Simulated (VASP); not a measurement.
# Ce3Mg (P-6m2) in VASP: single point with PBEsol

Aim: the single point of Ce3Mg with PBEsol.

Everything below comes from runs of VASP 6.6.1. Logs are shortened: lines on timing, memory, paths and dates and some standing lists are left out, and cuts for length are marked.

**1. The cell of the first run**

The structure is hexagonal, space group P-6m2 (No. 187). The conventional cell has a = 3.195 Å, b = 3.195 Å, c = 11.753 Å, α = 90.00°, β = 90.00°, γ = 120.00°. Ce (site symmetry -6m2) has 12 Ce at 3.19 to 3.48 Å within 4.2 Å. Ce (site symmetry 3m) has 9 Ce at 3.19 to 3.48 Å and 3 Mg at 3.46 Å within 4.2 Å. Within 4.2 Å of Mg (site symmetry -6m2) lie 6 Mg at 3.19 Å and 6 Ce at 3.46 Å.

**2. Single point, PBEsol**

File INCAR:

```
SYSTEM = Ce3Mg
ALGO     = Normal         ! electronic algorithm
EDIFF    = 1E-6           ! SCF threshold, eV
ENCUT    = 600            ! plane-wave cutoff, eV
GGA      = PS             ! functional
GGA_COMPAT= .False.      
ISIF     = 2              ! what is computed and relaxed
ISMEAR   = 0              ! smearing method
LASPH    = .True.         ! aspherical terms in the spheres
LCHARG   = .False.        ! write CHGCAR
LMAXMIX  = 6              ! l up to which the mixer works
LREAL    = .False.        ! projectors in reciprocal space
LWAVE    = .False.        ! write WAVECAR
NBANDS   = 27             ! bands
NELM     = 200            ! most SCF steps
PREC     = Accurate       ! precision mode
SIGMA    = 0.05           ! smearing width, eV
```

File KPOINTS:

```
k-points
0
Gamma
  18 18 4
  0 0 0
```

File POSCAR:

```
Ce3Mg
1.0
    3.1947641900      0.0000000000      0.0000000000
   -1.5973820900      2.7667469500      0.0000000000
    0.0000000000      0.0000000000     11.7528290000
Ce Mg
3 1
Direct
    0.6666666700      0.3333333300      0.0000000000
    0.0000000000      0.0000000000      0.7493290000
    0.0000000000      0.0000000000      0.2506710000
    0.6666666700      0.3333333300      0.5000000000
```

Potentials or basis: VASP PAW PBE potentials, release 64 (Ce, Mg).

Run with:

```sh
$ cat potpaw_PBE.64/Ce/POTCAR potpaw_PBE.64/Mg/POTCAR > POTCAR
$ mpirun -np 1 vasp_std > vasp.out
```

OUTCAR:

```text
SYSTEM = Ce3Mg
   EDIFF = 1E-6
   ENCUT = 600
   GGA = PS
   ISIF = 2
   ISMEAR = 0
   LASPH = .True.
   LREAL = .False.
   NELM = 200
   PREC = Accurate

 ion  position               nearest neighbor table
   1  0.667  0.333  0.000-
   2  0.000  0.000  0.749-
   3  0.000  0.000  0.251-
   4  0.667  0.333  0.500-

  LATTYP: Found a hexagonal cell.
 ALAT       =     3.1947641900
 C/A-ratio  =     3.6787782450

  Lattice vectors:

 A1 = (   3.1947641900,   0.0000000000,   0.0000000000)
 A2 = (  -1.5973820900,   2.7667469500,   0.0000000000)
 A3 = (   0.0000000000,   0.0000000000,  11.7528290000)

Analysis of symmetry for initial positions (statically):
=====================================================================
 Subroutine PRICEL returns:
 Original cell was already a primitive cell.

 Routine SETGRP: Setting up the symmetry group for a
 hexagonal supercell.

 Subroutine GETGRP returns: Found 12 space group operations
 (whereof 12 operations were pure point group operations)
 out of a pool of 24 trial point group operations.

The static configuration has the point symmetry D_3h.

Analysis of symmetry for dynamics (positions and initial velocities):
=====================================================================
 Subroutine PRICEL returns:
 Original cell was already a primitive cell.

 Routine SETGRP: Setting up the symmetry group for a
 hexagonal supercell.

 Subroutine GETGRP returns: Found 12 space group operations
 (whereof 12 operations were pure point group operations)
 out of a pool of 24 trial point group operations.

The dynamic configuration has the point symmetry D_3h.

 Subroutine INISYM returns: Found 12 space group operations
 (whereof 12 operations are pure point group operations),
 and found     1 'primitive' translations

----------------------------------------------------------------------------------------

                                     Primitive cell

  volume of cell :     103.8845

  direct lattice vectors                    reciprocal lattice vectors
     3.194764190  0.000000000  0.000000000     0.313012148  0.180717647  0.000000000
    -1.597382090  2.766746950  0.000000000     0.000000000  0.361435295  0.000000000
     0.000000000  0.000000000 11.752829000     0.000000000  0.000000000  0.085085897

  length of vectors
     3.194764190  3.194764190 11.752829000     0.361435295  0.361435295  0.085085897

  position of ions in fractional coordinates (direct lattice)
     0.666666670  0.333333330  0.000000000
     0.000000000  0.000000000  0.749329000
     0.000000000  0.000000000  0.250671000
     0.666666670  0.333333330  0.500000000

  ion indices of the primitive-cell ions
   primitive index   ion index
                 1           1
                 2           2
                 3           3
                 4           4

----------------------------------------------------------------------------------------

 KPOINTS: k-points

Automatic generation of k-mesh.
 Grid dimensions read from file:
 generate k-points for:   18   18    4

 Generating k-lattice:

  Cartesian coordinates                     Fractional coordinates (reciprocal lattice)
     0.017389564  0.010039869  0.000000000     0.055555556  0.000000000  0.000000000
     0.000000000  0.020079739  0.000000000     0.000000000  0.055555556  0.000000000
     0.000000000  0.000000000  0.021271474     0.000000000  0.000000000  0.250000000

  Length of vectors
     0.020079739  0.020079739  0.021271474

  Shift w.r.t. Gamma in fractional coordinates (k-lattice)
     0.000000000  0.000000000  0.000000000

 Subroutine IBZKPT returns following result:
 ===========================================

 Found    111 irreducible k-points:

 Following reciprocal coordinates:
            Coordinates               Weight
  0.000000  0.000000  0.000000      1.000000
  0.055556  0.000000  0.000000      6.000000
  0.111111  0.000000  0.000000      6.000000
  0.166667  0.000000  0.000000      6.000000
  0.222222  0.000000  0.000000      6.000000
  0.277778  0.000000  0.000000      6.000000
[... 16 lines left out ...]
  0.333333  0.111111  0.000000     12.000000
  0.388889  0.111111  0.000000     12.000000
 [... further k-points ...]
   k-points           NKPTS =    111   k-points in BZ     NKDIM =    111   number of bands    NBANDS=     27
   number of dos      NEDOS =    301   number of ions     NIONS =      4
   total plane-waves  NPLWV =  75264
   dimension x,y,z NGX =    28 NGY =   28 NGZ =   96
   dimension x,y,z NGXF=    56 NGYF=   56 NGZF=  192
   ions per type =               3   1
   NGX,Y,Z   is equivalent  to a cutoff of  14.57, 14.57, 13.58 a.u.
   NGXF,Y,Z  is equivalent  to a cutoff of  29.14, 29.14, 27.16 a.u.
 SYSTEM =  Ce3Mg
   PREC   = accura    normal or accurate (medium, high low for compatibility)
   ISTART =      0    job   : 0-new  1-cont  2-samecut
   ICHARG =      2    charge: 1-file 2-atom 10-const
   ISPIN  =      1    spin polarized calculation?
   LNONCOLLINEAR =      F non collinear calculations
   LSORBIT =      F    spin-orbit coupling
   LASPH  =      T    aspherical Exc in radial PAW
   ENCUT  =  600.0 eV  44.10 Ry    6.64 a.u.   6.38  6.38 23.47*2*pi/ulx,y,z
   NELM   =    200;   NELMIN=  2; NELMDL= -5     # of ELM steps
   EDIFF  = 0.1E-05   stopping-criterion for ELM
   LREAL  =      F    real-space projection
   EDIFFG = 0.1E-04   stopping-criterion for IOM
   NSW    =      0    number of steps for IOM
   IBRION =     -1    ionic relax: 0-MD 1-quasi-New 2-CG
   NFREE  =      0    steps in history (QN), initial steepest desc. (CG)
   ISIF   =      2    stress and relaxation
   ISYM   =      2    0-nonsym 1-usesym 2-fastsym
   POTIM  = 0.5000    time-step for ionic-motion
   TEBEG  =    0.0;   TEEND  =   0.0 temperature during run
   PSTRESS=    0.0 pullay stress
   NELECT =      38.0000    total number of electrons
   NUPDOWN=      -1.0000    fix difference up-down
   EMIN   =  10.00;   EMAX   =-10.00  energy-range for DOS
   EFERMI =   0.00;   METHOD = LEGACY
   ISMEAR =     0;   SIGMA  =   0.05  broadening in eV -4-tet -1-fermi 0-gaus
   EFERMI_NEDOS =   21; number of points for ismear=-14 and -15
   IALGO  =     38    algorithm
   IMIX   =      4    mixing-type and parameters
     AMIX     =   0.40;   BMIX     =  1.00
     AMIX_MAG =   1.60;   BMIX_MAG =  1.00
  volume/ion in A,a.u.               =      25.97       175.26
  Fermi-wavevector in a.u.,A,eV,Ry     =   1.170808  2.212507 18.650760  1.370792
  Thomas-Fermi vector in A             =   2.307261
   LORBIT       =      0    0 simple, 1 ext, 2 COOP (PROOUT), +10 PAW based schemes
   GGA     = PS    functional components
   LHFCALC =     F    Hartree Fock is set to
   AEXX    =    0.0000 exact exchange contribution
   IVDW    =     0    specifies the selected vdW correction
   LEPSILON=     F    determine dielectric tensor
   LRPA    =     F    only Hartree local field effects (RPA)
 non-spin polarized calculation
 Gauss-broadening in eV      SIGMA  =   0.05
  energy-cutoff  :      600.00
  volume of cell :      103.88
 maximum number of plane-waves:      3502
 NGX is ok and might be reduce to    28
   NGX = 13   NGY = 13   NGZ = 47

 number of electron      38.0000000 magnetization

 Free energy of the ion-electron system (eV)
  ---------------------------------------------------
  ext. energy  EPLUGINS =         0.00000000
  ---------------------------------------------------
  free energy    TOTEN  =       -21.11312803 eV

  energy without entropy =      -21.09976299  energy(sigma->0) =      -21.10644551

 E-fermi :   7.4680     XC(G=0): -10.6893

 val. band max:        7.4670047092   @ k =   0.3333   0.2222   0.2500
 cond. band min:       7.4697629006   @ k =   0.0000   0.0000   0.2500
 fundamental gap:      0.0027581913
 Fermi energy:         7.4679691077

 k-point     1 :       0.0000    0.0000    0.0000
  band No.  band energies     occupation
      1     -27.2529      2.00000
      2     -27.1545      2.00000
      3     -27.0019      2.00000
      4     -10.8028      2.00000
      5     -10.0566      2.00000
      6      -9.1560      2.00000
[... 19 lines left out ...]
     26       8.0285      0.00000
     27       8.0286      0.00000

 k-point     2 :       0.0556    0.0000    0.0000
  band No.  band energies     occupation
      1     -27.2360      2.00000
      2     -27.1389      2.00000
      3     -26.9876      2.00000
      4     -10.7787      2.00000
      5     -10.0422      2.00000
      6      -9.1532      2.00000
[... 19 lines left out ...]
     26       8.0344      0.00000
     27       8.0356      0.00000

 k-point     3 :       0.1111    0.0000    0.0000
  band No.  band energies     occupation
      1     -27.1866      2.00000
      2     -27.0936      2.00000
      3     -26.9462      2.00000
      4     -10.7084      2.00000
      5     -10.0029      2.00000
      6      -9.1530      2.00000
[... 19 lines left out ...]
     26       8.0454      0.00000
     27       8.0575      0.00000

 k-point     4 :       0.1667    0.0000    0.0000
  band No.  band energies     occupation
      1     -27.1094      2.00000
      2     -27.0230      2.00000
      3     -26.8822      2.00000
      4     -10.5986      2.00000
      5      -9.9554      2.00000
      6      -9.2316      2.00000
[... 19 lines left out ...]
     26       8.0754      0.00000
     27       8.0799      0.00000
[... 516 lines left out ...]
      4     -10.6607      2.00000
      5     -10.6442      2.00000
      6     -10.4908      2.00000
[... 19 lines left out ...]
     26       8.0454      0.00000
     27       8.0615      0.00000

 k-point    23 :       0.3333    0.1111    0.0000
  band No.  band energies     occupation
      1     -26.6799      2.00000
      2     -26.6457      2.00000
      3     -26.5564      2.00000
      4     -10.9769      2.00000
      5     -10.9287      2.00000
      6     -10.7838      2.00000
[... 19 lines left out ...]
     26       8.0382      0.00000
     27       8.0677      0.00000

 k-point    24 :       0.3889    0.1111    0.0000
  band No.  band energies     occupation
      1     -26.6193      2.00000
      2     -26.5967      2.00000
      3     -26.5190      2.00000
      4     -11.1819      2.00000
      5     -11.1195      2.00000
      6     -10.9725      2.00000
[... 19 lines left out ...]
     26       8.0256      0.00000
     27       8.0748      0.00000

 [... further k-points ...]
[... 5 lines left out ...]
  --------------------------------------------------------------------------------------
  -------------------------------------------------------------------------------------
  Total       -2.2622429     -2.2622429     -1.3414888     -0.0000000      0.0000000      0.0000000
  in kB      -34.8898535    -34.8898535    -20.6893552     -0.0000001      0.0000000      0.0000000
  external PRESSURE =     -30.1563541 kB  Pullay stress =       0.0000000 kB

 VOLUME and BASIS-vectors are now :
 -----------------------------------------------------------------------------
  energy-cutoff  :      600.00
  volume of cell :      103.88
      direct lattice vectors                 reciprocal lattice vectors
     3.194764190  0.000000000  0.000000000     0.313012148  0.180717647  0.000000000
    -1.597382090  2.766746950  0.000000000     0.000000000  0.361435295  0.000000000
     0.000000000  0.000000000 11.752829000     0.000000000  0.000000000  0.085085897

 POSITION                                       TOTAL-FORCE (eV/Angst)
 -----------------------------------------------------------------------------------
      1.59738      0.92225      0.00000         0.000000      0.000000      0.000000
      0.00000      0.00000      8.80674        -0.000000     -0.000000      0.130499
      0.00000      0.00000      2.94609        -0.000000     -0.000000     -0.130499
      1.59738      0.92225      5.87641         0.000000     -0.000000      0.000000
 -----------------------------------------------------------------------------------
    total drift:                               -0.000019      0.000011     -0.000000

  FREE ENERGIE OF THE ION-ELECTRON SYSTEM (eV)
  ---------------------------------------------------
  free  energy   TOTEN  =       -21.1131280342 eV

  energy  without entropy=      -21.0997629929  energy(sigma->0) =      -21.10644551
```

It took 31 min on 1 thread of Intel Xeon 8259CL, shared host; peak memory 0.55 GiB.

What came out:

```
Free energy            : -21.1131 eV
Pressure               : -3.0 GPa
Largest force          : 0.130 eV/Å
Band gap on the k mesh : zero (bands 19 and 20 overlap by 0.52 eV)
```

Forces on the atoms (eV/Å):
```
Ce   0.000  0.000  0.000
Ce   0.000  0.000  0.130
Ce   0.000  0.000 -0.130
Mg   0.000  0.000  0.000
```

Stress tensor (GPa, compression positive):
```
-3.49  0.00  0.00
 0.00 -3.49  0.00
 0.00  0.00 -2.07
```

Caveat: the cell stands under tension; the PAW data sets were made with another functional, which shifts forces and pressure a little; spin-orbit coupling is left out, which moves the levels of the heavy elements; semilocal functionals describe open f shells poorly, which spoils levels, moments and volumes.
